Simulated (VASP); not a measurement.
# Interstitial O in SnO2 (Cassiterite), part 4 of 11

Wanted: what interstitial O costs in SnO2 (Cassiterite) and how the lattice relaxes round it. The start is a cell from a database of measured crystal structures.

VASP 6.6.1, plane waves and PAW; the level of theory is named at each step.

So far. Step 2 (Relaxing the host crystal): The run ended after 4 ionic steps, 0.036 eV below its first step, once forces and stress met EDIFFG = -0.02.

## Step 4: The supercell without the defect

Level of this step: PBEsol; plane waves and PAW (Sn, O) (VASP).

System of this step: SnO2 (Cassiterite). The cell holds 72 atoms: 24 Sn and 48 O. Its edges and angles: a = 9.544 Å, b = 9.544 Å, c = 9.659 Å, α = 90.0°, β = 90.0°, γ = 90.0°. It derives from SnO2 (Cassiterite).

The same cell, mesh and cutoff without the defect give the energy to subtract and, in a gapped host, the band edges to count from, so that most errors cancel.

INCAR reads:

```
SYSTEM = SnO2
PREC = Normal
ENCUT = 400
EDIFF = 1E-05
NELM = 120
ISMEAR = 0
SIGMA = 0.05
LREAL = Auto
ALGO = Fast
GGA = PS
NBANDS = 248
LORBIT = 11
LWAVE = .FALSE.
LCHARG = .FALSE.
NCORE = 8
LASPH = .TRUE.
```

POSCAR reads:

```
SnO2
1.0
    9.5441685338      0.0000000000      0.0000000000
    0.0000000000      9.5441685338      0.0000000000
    0.0000000000      0.0000000000      9.6589442523
Sn O
24 48
Direct
    0.2500000000      0.2500000000      0.1666666667
    0.2500000000      0.2500000000      0.5000000000
    0.2500000000      0.2500000000      0.8333333333
    0.2500000000      0.7500000000      0.1666666667
    0.2500000000      0.7500000000      0.5000000000
    0.2500000000      0.7500000000      0.8333333333
    0.7500000000      0.2500000000      0.1666666667
    0.7500000000      0.2500000000      0.5000000000
    0.7500000000      0.2500000000      0.8333333333
    0.7500000000      0.7500000000      0.1666666667
    0.7500000000      0.7500000000      0.5000000000
    0.7500000000      0.7500000000      0.8333333333
    0.0000000000      0.0000000000      0.0000000000
    0.0000000000      0.0000000000      0.3333333333
    0.0000000000      0.0000000000      0.6666666667
    0.0000000000      0.5000000000      0.0000000000
    0.0000000000      0.5000000000      0.3333333333
    0.0000000000      0.5000000000      0.6666666667
    0.5000000000      0.0000000000      0.0000000000
    0.5000000000      0.0000000000      0.3333333333
    0.5000000000      0.0000000000      0.6666666667
    0.5000000000      0.5000000000      0.0000000000
    0.5000000000      0.5000000000      0.3333333333
    0.5000000000      0.5000000000      0.6666666667
    0.4032115114      0.0967884886      0.1666666667
    0.4032115114      0.0967884886      0.5000000000
    0.4032115114      0.0967884886      0.8333333333
    0.4032115114      0.5967884886      0.1666666667
    0.4032115114      0.5967884886      0.5000000000
    0.4032115114      0.5967884886      0.8333333333
    0.9032115115      0.0967884886      0.1666666667
    0.9032115115      0.0967884886      0.5000000000
    0.9032115115      0.0967884886      0.8333333333
    0.9032115115      0.5967884886      0.1666666667
    0.9032115115      0.5967884886      0.5000000000
    0.9032115115      0.5967884886      0.8333333333
    0.3467884886      0.3467884886      0.0000000000
    0.3467884886      0.3467884886      0.3333333333
    0.3467884886      0.3467884886      0.6666666667
    0.3467884886      0.8467884886      0.0000000000
    0.3467884886      0.8467884886      0.3333333333
    0.3467884886      0.8467884886      0.6666666667
    0.8467884886      0.3467884886      0.0000000000
    0.8467884886      0.3467884886      0.3333333333
    0.8467884886      0.3467884886      0.6666666667
    0.8467884886      0.8467884886      0.0000000000
    0.8467884886      0.8467884886      0.3333333333
    0.8467884886      0.8467884886      0.6666666667
    0.0967884886      0.4032115114      0.1666666667
    0.0967884886      0.4032115114      0.5000000000
    0.0967884886      0.4032115114      0.8333333333
    0.0967884886      0.9032115115      0.1666666667
    0.0967884886      0.9032115115      0.5000000000
    0.0967884886      0.9032115115      0.8333333333
    0.5967884886      0.4032115114      0.1666666667
    0.5967884886      0.4032115114      0.5000000000
    0.5967884886      0.4032115114      0.8333333333
    0.5967884886      0.9032115115      0.1666666667
    0.5967884886      0.9032115115      0.5000000000
    0.5967884886      0.9032115115      0.8333333333
    0.1532115114      0.1532115114      0.0000000000
    0.1532115114      0.1532115114      0.3333333333
    0.1532115114      0.1532115114      0.6666666667
    0.1532115114      0.6532115114      0.0000000000
    0.1532115114      0.6532115114      0.3333333333
    0.1532115114      0.6532115114      0.6666666667
    0.6532115114      0.1532115114      0.0000000000
    0.6532115114      0.1532115114      0.3333333333
    0.6532115114      0.1532115114      0.6666666667
    0.6532115114      0.6532115114      0.0000000000
    0.6532115114      0.6532115114      0.3333333333
    0.6532115114      0.6532115114      0.6666666667
```

KPOINTS reads:

```
Automatic mesh
0
Gamma
1 1 1
0 0 0
```

PAW data sets: Sn and O (PBE family, release 64).

Launch:

```console
> mpirun -np 8 vasp_gam
```

The program printed:

```text
[banner, memory and clock lines left out]
running    8 mpi-ranks, on    1 nodes
 distrk:  each k-point on    8 cores,    1 groups
 distr:  one band on    8 cores,    1 groups

 POSCAR found type information on POSCAR SnO
 POSCAR found :  2 types and      72 ions
 [... a notice as in an earlier step ...]

 [... a notice as in an earlier step ...]

 LDA part: xc-table for (Slater+PW92), standard interpolation
 POSCAR, INCAR and KPOINTS ok, starting setup
 FFT: planning ... GRIDC
 FFT: planning ... GRID_SOFT
 FFT: planning ... GRID
 WAVECAR not read
 entering main loop
       N       E                     dE             d eps       ncg     rms          rms(c)
DAV:   1     0.366569030445E+04    0.36657E+04   -0.18452E+05   496   0.122E+03
DAV:   2    -0.116297957090E+03   -0.37820E+04   -0.35928E+04   704   0.335E+02
DAV:   3    -0.537611797736E+03   -0.42131E+03   -0.41468E+03   592   0.118E+02
DAV:   4    -0.548191579621E+03   -0.10580E+02   -0.10507E+02   608   0.191E+01
DAV:   5    -0.548454734230E+03   -0.26315E+00   -0.26266E+00   576   0.284E+00    0.527E+01
RMM:   6    -0.480633051290E+03    0.67822E+02   -0.24209E+02   507   0.261E+01    0.214E+01
RMM:   7    -0.479914390541E+03    0.71866E+00   -0.23438E+01   570   0.691E+00    0.117E+01
RMM:   8    -0.478516105330E+03    0.13983E+01   -0.31505E+00   560   0.383E+00    0.178E+00
RMM:   9    -0.478523002709E+03   -0.68974E-02   -0.93253E-01   619   0.148E+00    0.864E-01
RMM:  10    -0.478548848326E+03   -0.25846E-01   -0.21419E-01   623   0.704E-01    0.721E-01
RMM:  11    -0.478537689438E+03    0.11159E-01   -0.48524E-02   567   0.419E-01    0.267E-02
RMM:  12    -0.478538372654E+03   -0.68322E-03   -0.62871E-03   603   0.150E-01    0.637E-02
RMM:  13    -0.478538405591E+03   -0.32938E-04   -0.11131E-03   638   0.506E-02    0.351E-02
RMM:  14    -0.478538392838E+03    0.12753E-04   -0.17936E-04   590   0.229E-02    0.694E-03
RMM:  15    -0.478538396904E+03   -0.40664E-05   -0.28402E-05   433   0.836E-03
   1 F= -.47853840E+03 E0= -.47853840E+03  d E =-.270224E-17
```

The job ended after 27 s (8 MPI ranks of Intel Xeon Platinum 8488C (Sapphire Rapids), shared host; peak memory 1.2 GiB; 3.5 min of CPU time).

Parts of OUTCAR (step 4):

```text
  LATTYP: Found a simple tetragonal cell.
 ALAT       =     9.5441685338
 C/A-ratio  =     1.0120257431

 Found      1 irreducible k-points:

   k-points           NKPTS =      1   k-points in BZ     NKDIM =      1   number of bands    NBANDS=    248

   dimension x,y,z NGX =    48 NGY =   48 NGZ =   48
   dimension x,y,z NGXF=    96 NGYF=   96 NGZF=   96

   ENCUT  =  400.0 eV  29.40 Ry    5.42 a.u.  15.56 15.56 15.75*2*pi/ulx,y,z

   NELECT =     384.0000    total number of electrons

 E-fermi :   4.1433

 k-point     1 :       0.0000    0.0000    0.0000
  band No.  band energies     occupation
    ...
    188       3.1903      2.00000
    189       3.1903      2.00000
    190       3.1903      2.00000
    191       3.1903      2.00000
    192       3.8396      2.00000
    193       4.6915      0.00000
    194       7.9133      0.00000
    195       7.9133      0.00000
    196       7.9133      0.00000
    197       7.9133      0.00000
    ...

  Total      -30.9937443    -30.9937443    -29.2184936     -0.0000000      0.0000000      0.0000000
  in kB      -56.4389297    -56.4389297    -53.2062371     -0.0000000      0.0000000      0.0000000
  external PRESSURE =     -55.3613655 kB  Pullay stress =       0.0000000 kB

  energy-cutoff  :      400.00
  volume of cell :      879.84
      direct lattice vectors                 reciprocal lattice vectors
     9.544168534  0.000000000  0.000000000     0.104776021  0.000000000  0.000000000
     0.000000000  9.544168534  0.000000000     0.000000000  0.104776021  0.000000000
     0.000000000  0.000000000  9.658944252     0.000000000  0.000000000  0.103530984

 POSITION                                       TOTAL-FORCE (eV/Angst)
 -----------------------------------------------------------------------------------
      2.38604      2.38604      1.60982         0.000000      0.000000     -0.000000
      2.38604      2.38604      4.82947         0.000000      0.000000     -0.000000
      2.38604      2.38604      8.04912         0.000000      0.000000     -0.000000
      2.38604      7.15813      1.60982         0.000000      0.000000     -0.000000
      2.38604      7.15813      4.82947         0.000000      0.000000     -0.000000
      2.38604      7.15813      8.04912         0.000000      0.000000     -0.000000
      7.15813      2.38604      1.60982         0.000000      0.000000     -0.000000
      7.15813      2.38604      4.82947         0.000000      0.000000     -0.000000
      7.15813      2.38604      8.04912         0.000000      0.000000     -0.000000
      7.15813      7.15813      1.60982         0.000000      0.000000     -0.000000
      7.15813      7.15813      4.82947         0.000000      0.000000     -0.000000
      7.15813      7.15813      8.04912         0.000000      0.000000     -0.000000
      0.00000      0.00000      0.00000         0.000000      0.000000     -0.000000
      0.00000      0.00000      3.21965         0.000000      0.000000     -0.000000
      0.00000      0.00000      6.43930         0.000000      0.000000     -0.000000
      0.00000      4.77208      0.00000         0.000000      0.000000     -0.000000
      0.00000      4.77208      3.21965         0.000000      0.000000     -0.000000
      0.00000      4.77208      6.43930         0.000000      0.000000     -0.000000
      4.77208      0.00000      0.00000         0.000000      0.000000     -0.000000
      4.77208      0.00000      3.21965         0.000000      0.000000     -0.000000
      4.77208      0.00000      6.43930         0.000000      0.000000     -0.000000
      4.77208      4.77208      0.00000         0.000000      0.000000     -0.000000
      4.77208      4.77208      3.21965         0.000000      0.000000     -0.000000
      4.77208      4.77208      6.43930         0.000000      0.000000     -0.000000
      3.84832      0.92377      1.60982        -0.010605      0.010605      0.000000
      3.84832      0.92377      4.82947        -0.010605      0.010605     -0.000000
      3.84832      0.92377      8.04912        -0.010605      0.010605     -0.000000
      3.84832      5.69585      1.60982        -0.010605      0.010605     -0.000000
      3.84832      5.69585      4.82947        -0.010605      0.010605      0.000000
      3.84832      5.69585      8.04912        -0.010605      0.010605      0.000000
      8.62040      0.92377      1.60982        -0.010605      0.010605     -0.000000
      8.62040      0.92377      4.82947        -0.010605      0.010605     -0.000000
      8.62040      0.92377      8.04912        -0.010605      0.010605      0.000000
      8.62040      5.69585      1.60982        -0.010605      0.010605     -0.000000
      8.62040      5.69585      4.82947        -0.010605      0.010605     -0.000000
      8.62040      5.69585      8.04912        -0.010605      0.010605     -0.000000
      3.30981      3.30981      0.00000         0.010605      0.010605     -0.000000
      3.30981      3.30981      3.21965         0.010605      0.010605      0.000000
[...]
-----------------------------------------------------------------------------------
    total drift:                               -0.000007     -0.000007     -0.000000

  FREE ENERGIE OF THE ION-ELECTRON SYSTEM (eV)
  ---------------------------------------------------
  free  energy   TOTEN  =      -478.5383969044 eV

  energy  without entropy=     -478.5383969044  energy(sigma->0) =     -478.53839690

 total charge
# of ion       s       p       d       tot
------------------------------------------
    1        1.085   1.725   0.762   3.572
    2        1.085   1.725   0.762   3.572
    3        1.085   1.725   0.762   3.572
    4        1.085   1.725   0.762   3.572
    5        1.085   1.725   0.762   3.572
    6        1.085   1.725   0.762   3.572
    7        1.085   1.725   0.762   3.572
    8        1.085   1.725   0.762   3.572
    9        1.085   1.725   0.762   3.572
   10        1.085   1.725   0.762   3.572
   11        1.085   1.725   0.762   3.572
   12        1.085   1.725   0.762   3.572
   13        1.085   1.725   0.762   3.572
   14        1.085   1.725   0.762   3.572
   15        1.085   1.725   0.762   3.572
   16        1.085   1.725   0.762   3.572
   17        1.085   1.725   0.762   3.572
   18        1.085   1.725   0.762   3.572
   19        1.085   1.725   0.762   3.572
   20        1.085   1.725   0.762   3.572
   21        1.085   1.725   0.762   3.572
   22        1.085   1.725   0.762   3.572
   23        1.085   1.725   0.762   3.572
   24        1.085   1.725   0.762   3.572
   25        1.579   3.494   0.000   5.072
   26        1.579   3.494   0.000   5.072
   27        1.579   3.494   0.000   5.072
   28        1.579   3.494   0.000   5.072
   29        1.579   3.494   0.000   5.072
   30        1.579   3.494   0.000   5.072
   31        1.579   3.494   0.000   5.072
   32        1.579   3.494   0.000   5.072
   33        1.579   3.494   0.000   5.072
   34        1.579   3.494   0.000   5.072
   35        1.579   3.494   0.000   5.072
   36        1.579   3.494   0.000   5.072
   37        1.579   3.494   0.000   5.072
[...]
--------------------------------------------------
tot        101.823 209.080  18.290 329.192

[... 2 parts as in an earlier step ...]

[... 3 further parts left out ...]
```

This step gave:

```yaml
electronic_cycles: 15
electrons: 384
free_energy_toten: -478.5384 eV
fermi_energy: 4.143 eV
gap_on_the_k_mesh: 0.8519 eV
```

No direct gap is given, since this cell folds other wave vectors onto the zone centre.

At this cutoff and mesh the cell shows a pressure of -5.5 GPa, where the relaxation had removed it. It comes from the smaller basis, the coarser mesh or a moment that this cell holds.

The perfect cell has a gap of 0.85 eV on this mesh, with its valence-band top at 3.840 eV, and charged states follow.

(Continued in part 5 of 11.)

[Lines on the potential files, build, host, timing and source positions are cut from VASP's logs without a mark.]

[Logs are printed without paths, hosts, clocks, repeated set-up lines and the standing remarks that a program may print on its own settings, such as how far it seeks lower states.]

[Hosts, paths, dates, database ids (printed as entryN), source tags and the programs' standing remarks are cut or masked in the printed files.]

[In band tables of VASP the shares of atoms and orbitals are scaled to a sum of 1 inside the atoms' spheres.]

[Runs that stopped without an error message from VASP are left out.]
